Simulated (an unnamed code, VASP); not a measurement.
# SbPt: VASP beside the unnamed code, part 2 of 2

Aim: how closely do two programs agree when they are given the same cell, functional and k mesh?  The cell comes out of the VASP series on this material, whose earlier steps may have relaxed, scaled or displaced it; both programs get it as it stands.

VASP 6.6.1 and the unnamed code.

So far: The starting structure; VASP: relaxation of cell and atoms, LDA.

### Step 3. The unnamed code: relaxation of cell and atoms, LDA

Level of this step: the unnamed code beside VASP: Kohn-Sham DFT, plane waves, LDA (unnamed code).

The unnamed code runs on its default PAW (the set named soft_2) files.

The same cell, functional (in two slightly different forms), mesh and smearing now go to the unnamed code, which takes its cutoff from its data sets.

input.yaml

```yaml
crystal:
  lattice:
    - [4.1399838568, 0.0, 0.0]
    - [-2.0699919283, 3.5853311912, 0.0]
    - [0.0, 0.0, 5.4538004018]
  atoms:
    - { symbol: Pt, position: [0.0, 0.0, 0.5] }
    - { symbol: Pt, position: [0.0, 0.0, 0.0] }
    - { symbol: Sb, position: [0.6666666667, 0.3333333333, 0.75] }
    - { symbol: Sb, position: [0.3333333333, 0.6666666667, 0.25] }
hamiltonian:
  xc: lda
  pseudopotentials: { kind: paw }
kpoints:
  mp_grid: { grid: [9, 9, 6] }
scf:
  occupations: { method: gaussian, width: 0.05 }
relax:
  f_tol: 0.01
  max_steps: 60
  cell: { stress_tol: 0.05 }
output:
  forces: true
  stress: true
  write_density: true
  write_potential: true
  elf: true
  volumetric_format: npy
```

Command:

```sh
$ dft run input.yaml --threads 4 --pin off --max-ram 9216MiB --backend cpu --events-out ev --progress --plain --runs-dir out
```

Numbers of over 12 decimals in the logs are rounded to 6 here.

The program printed:

```text
Engine: dft, aarch64-unknown-linux-gnu
Pseudopotentials: kind: paw
Pseudopotential: Pt, paw, valence charge 18, recommended cutoff 420 eV (normal), Pt.paw
Pseudopotential: Sb, paw, valence charge 15, recommended cutoff 420 eV (normal), Sb.paw
Functional definition: SPW92
  exchange = slater_x
  correlation = pw_c
Crystal: 4 atoms, lattice volume = 80.952 Å³
Basis set: ecut = 420 eV, 1567 PW (Γ)
Bands: 40, of which v1, the nominal top of the filled ones, is band 33 counted from 1 (32 counted from 0)
Symmetry: 24 space group operations
Space group: P63/mmc (ITA 194), of the structure as read, at distance tolerance 4.3e-5 Å
k-points: 48 of 486
Non-local potential: Pt, projectors of the file, l = 0: 3, l = 1: 2, l = 2: 2, l = 3: 1
Non-local potential: Sb, projectors of the file, l = 0: 2, l = 1: 2, l = 2: 2, l = 3: 2
PAW form: soft (Blöchl's): semilocal exchange-correlation on the pseudo side does not see the compensation charge
PAW frozen core: Pt, regenerated for the run's functional, and the local potential with it (the file was generated under x = pbe(κ = 0.804, μ = 0.219515), c = pbe(β = 0.066725))
PAW frozen core: Sb, regenerated for the run's functional, and the local potential with it (the file was generated under x = pbe(κ = 0.804, μ = 0.219515), c = pbe(β = 0.066725))
PAW one-centre angular grid: Pt, 590 points (default); XC on 64 Gauss nodes
PAW one-centre angular grid: Sb, 590 points (default); XC on 64 Gauss nodes
Initial density: superposition of atomic densities (neutral atoms: chi_scale 0, normalization atom), corrected by the library's trained network
Initial wavefunctions: pseudopotential atomic-orbital guess
Functional: x = slater, c = lda
SCF iter   1: F=—  HF=-37163.278468 eV  |F-HF|=—  |Δ(HF+E_count)|=         —  Δρ=8.11e-3  dr2=2.30e-2  ethr=1.77e-3  ⟨swp⟩=6.5  Hψ=7657  notcnv=0  defer=1
preconditioner: auto → LDOS  [insulator: Δε(μ)=0.053 eV  Ē_g=18.560 eV  σ=0.050 eV  W_gap=0.51  n_scr=22 (ndim 8)  ℏωp=29.2 eV  f_vac=0.014  D(μ)=1.69/eV (n_scr^D=8)  ε∞_Penn≈3.5  β→1.0]
SCF iter   2: F=—  HF=-37163.273385 eV  |F-HF|=—  |Δ(HF+E_count)|=   5.08e-3  Δρ=2.34e-3  dr2=3.46e-3  ethr=3.48e-5  ⟨swp⟩=2.0  Hψ=3729  notcnv=0  defer=77
SCF iter   3: F=—  HF=-37163.271596 eV  |F-HF|=—  |Δ(HF+E_count)|=   1.79e-3  Δρ=7.93e-4  dr2=3.65e-4  ethr=5.25e-6  ⟨swp⟩=2.0  Hψ=3008  notcnv=0  defer=77
SCF iter   4: F=—  HF=-37163.271407 eV  |F-HF|=—  |Δ(HF+E_count)|=   1.89e-4  Δρ=1.22e-4  dr2=7.60e-6  ethr=5.53e-7  ⟨swp⟩=2.0  Hψ=3008  notcnv=0  defer=77
SCF iter   5: F=—  HF=-37163.271404 eV  |F-HF|=—  |Δ(HF+E_count)|=   2.41e-6  Δρ=2.83e-5  dr2=6.80e-7  ethr=1.15e-8  ⟨swp⟩=2.0  Hψ=2989  notcnv=0  defer=77
SCF iter   6: F=-37163.271404 eV  HF=-37163.271404 eV  |F-HF|=9.46e-11  |Δ(HF+E_count)|=   1.67e-7  Δρ=3.84e-6  dr2=5.93e-9  ethr=1.52e-10  ⟨swp⟩=8.9  Hψ=11603  notcnv=0
SCF 1 converged in 6 iterations: F = -37163.271404 eV  dr2 = 5.93e-9
  greatest PAW one-centre occupation: 1.000 electrons in one spin orbital (limit 2), on the Pt atom at site 1 (counted from 0), in its partial waves of l = 0
relax step   1: F+E_penalty+E_count = -37163.27140421 eV  Δ(F+E_penalty+E_count) = +0.000e0 eV  max|allowed force component| = 1.619e-17 eV/Å  Δτ_max = 0.0000 Å  P = -0.276 GPa  Ω = 80.952 Å³  (6 SCF iters, dr2 threshold 1.00e-7 eV, accepted)
[...]
relax step   2: F+E_penalty+E_count = -37163.27121926 eV  Δ(F+E_penalty+E_count) = +1.850e-4 eV  max|allowed force component| = 3.325e-17 eV/Å  Δτ_max = 0.0000 Å  P = +0.543 GPa  Ω = 80.530 Å³  energy of the carried Pulay correction = +1.572e-4 eV  (4 SCF iters, dr2 threshold 3.76e-7 eV, rejected (line search))
[...]
relax step   3: F+E_penalty+E_count = -37163.27160633 eV  Δ(F+E_penalty+E_count) = -2.021e-4 eV  max|allowed force component| = 1.026e-17 eV/Å  Δτ_max = 0.0000 Å  P = +0.001 GPa  Ω = 80.810 Å³  energy of the carried Pulay correction = +5.271e-5 eV  (6 SCF iters, accepted)
[...]
relax step   4: F+E_penalty+E_count = -37163.27155680 eV  Δ(F+E_penalty+E_count) = +4.953e-5 eV  max|allowed force component| = 1.793e-17 eV/Å  Δτ_max = 0.0000 Å  P = +0.002 GPa  Ω = 80.810 Å³  stress off target by 7.91e-3 GPa  SCF on the basis re-selected at this cell (its energy is not comparable with the rows above)  (3 SCF iters)
basis re-selected at this cell: Δ(F+E_penalty+E_count) = +4.953e-5 eV, ΔP = +0.000 GPa vs the last step (what re-selecting the basis moved, of the pressure what is left beyond the Pulay correction that the steps carried, after the strain that the cell walked since its last selection, with what the two solves' SCF thresholds leave and, on support functions, any second-order correction that the steps lacked; it is no m [...]
SCF converged after 3 iterations
Free energy (F): -37163.271557 eV
Harris-Foulkes:  -37163.271557 eV  (|F-HF|=1.46e-11)
Internal energy: -37163.269598 eV  (E = F + TS)
E sigma→0 (E₀):  -37163.270578 eV
Entropy (-TS):   -0.001958 eV (-0.490 meV/atom)
Fermi energy:    16.483714 eV
--- Per-component energies (eV) ---
  E_band       = -675.969109
  E_kinetic    = 1702.410762
  E_local      = -6696.589262  (includes V_loc(G=0)·N_el)
  E_nonlocal   = 1149.946706
  E_hartree    = 2780.794294
  E_xc         = -800.232060
  E_vxc        = -805.118622  (∫ρ·V_xc dr)
  E_paw        = -27213.064269  (= ΣΔE_a)
  E_vpaw       = -1588.207279  (= ΣTr[D̂ρ^β])
  E_aug_tail   = 0.000350  (compensation charges beyond the density's cutoff)
  E_ewald      = -8088.581504
  E_core_change = 2.045386  (= ΣΔE_core)
  E_smearing   = -0.001958  (= −TS)
  E_closure    = -0.000000  (closes the sum)
  Σ components = -37163.271557   (vs F -37163.271557, Δ=0.00e0)
--- Forces (eV/Å), atoms counted from 1 ---
  atom   1  Pt     0.00000000    -0.00000000    -0.00000000
  atom   2  Pt    -0.00000000     0.00000000    -0.00000000
  atom   3  Sb    -0.00000000     0.00000000    -0.00000000
  atom   4  Sb     0.00000000    -0.00000000     0.00000000
  max |Σ_I F_I| component: 2.31e-18 eV/Å
--- Stress (GPa, compression-positive) ---
        0.006549       0.000000       0.000000
        0.000000       0.006549      -0.000000
        0.000000      -0.000000      -0.007914
  P = ⅓ Tr σ = 0.0017 GPa (0.017 kbar)
--- Band table (eV; the first three rows and the last of 48) ---
  k-point 0: bands = [... 29 lower, 14.3537, 16.3677, 16.3677, 17.3122, 18.8106, 18.8560, 20.0821, 20.0821, ... 3 higher]
  k-point 1: bands = [... 29 lower, 13.9854, 16.5208, 16.8872, 16.8872, 17.8291, 19.4888, 19.9598, 19.9598, ... 3 higher]
  k-point 2: bands = [... 29 lower, 13.3788, 15.3875, 16.3687, 17.8688, 17.8688, 19.5570, 19.5570, 20.5486, ... 3 higher]
  k-point 47: bands = [... 29 lower, 13.0012, 14.2951, 14.2951, 14.7144, 14.7144, 20.7520, 20.7520, 22.1149, ... 3 higher]
--- Relaxed structure (3 steps of the walk, 2 accepted, 1 SCFs on fresh bases) ---
  F+E_penalty+E_count = -37163.27155680 eV   max|allowed force component| = 1.793e-17 eV/Å   (the final SCF, on the basis selected at the relaxed cell)
  cell:  # Å, volume = 80.8101 Å³
    - [4.138810, -5.771880806689549e-11, -1.1250812532442724e-19]
    - [-2.069405, 3.584314, 0]
    - [-1.482123796440027e-19, 0, 5.447337]
  atoms:
    - { symbol: Pt, position: [0, 0, 0.500000] }
    - { symbol: Pt, position: [0, 0, 0] }
    - { symbol: Sb, position: [0.666667, 0.333333, 0.750000] }
    - { symbol: Sb, position: [0.333333, 0.666667, 0.250000] }
```

Wall time 7.1 s (4 threads of Arm Neoverse V1, shared host); peak memory 0.48 GiB.

### Step 4. Differences

Known differences besides the PAW data sets themselves: the two LDA forms differ slightly; both relaxations stop at a tolerance, which leaves soft axes loose, and VASP keeps its plane-wave basis; the data sets hold 66 valence electrons in the unnamed code (default PAW (the set named soft_2) files) and 30 in VASP; the cutoff is 420 eV in the unnamed code and 450 eV in VASP; the unnamed code makes its cores anew for this functional, VASP keeps those of its LDA data sets; the unnamed code adds a Pulay correction to the stress that steers its cell, VASP none. Total energies have different zeros and are not compared.

The two programs side by side:

| quantity | unnamed code | VASP | difference |
| --- | --- | --- | --- |
| volume (Å³) | 80.81 | 80.98 | -0.21 % |
| edge a after relaxation, in the typed setting (Å) | 4.139 | 4.140 | -0.04 % |
| edge c after relaxation, in the typed setting (Å) | 5.447 | 5.455 | -0.13 % |

The walks stopped with 0.00 GPa left in the unnamed code and -0.01 GPa in VASP; each walk ends within a tolerance, so the volume difference is uncertain by about these residues over the bulk modulus, most in soft cells.

### Step 5. Results

| Item | Value |
| --- | --- |
| difference in volume (relaxation of cell and atoms, LDA) | -0.21 % |

In words: The difference in volume is -0.21 % (relaxation of cell and atoms, LDA), within the 1.2 % picked in this series as the mark of a large difference, as far as the stopping tolerances let one tell. How closely two codes agree says nothing of how well the functional describes the real material.

[Lines on the potential files, build, host, timing and source positions are cut from VASP's logs without a mark.]

[Logs are printed without paths, hosts, clocks, repeated set-up lines and the standing remarks that a program may print on its own settings, such as how far it seeks lower states.]

[Hosts, paths, dates, database ids (printed as entryN), source tags and the programs' standing remarks are cut or masked in the printed files.]
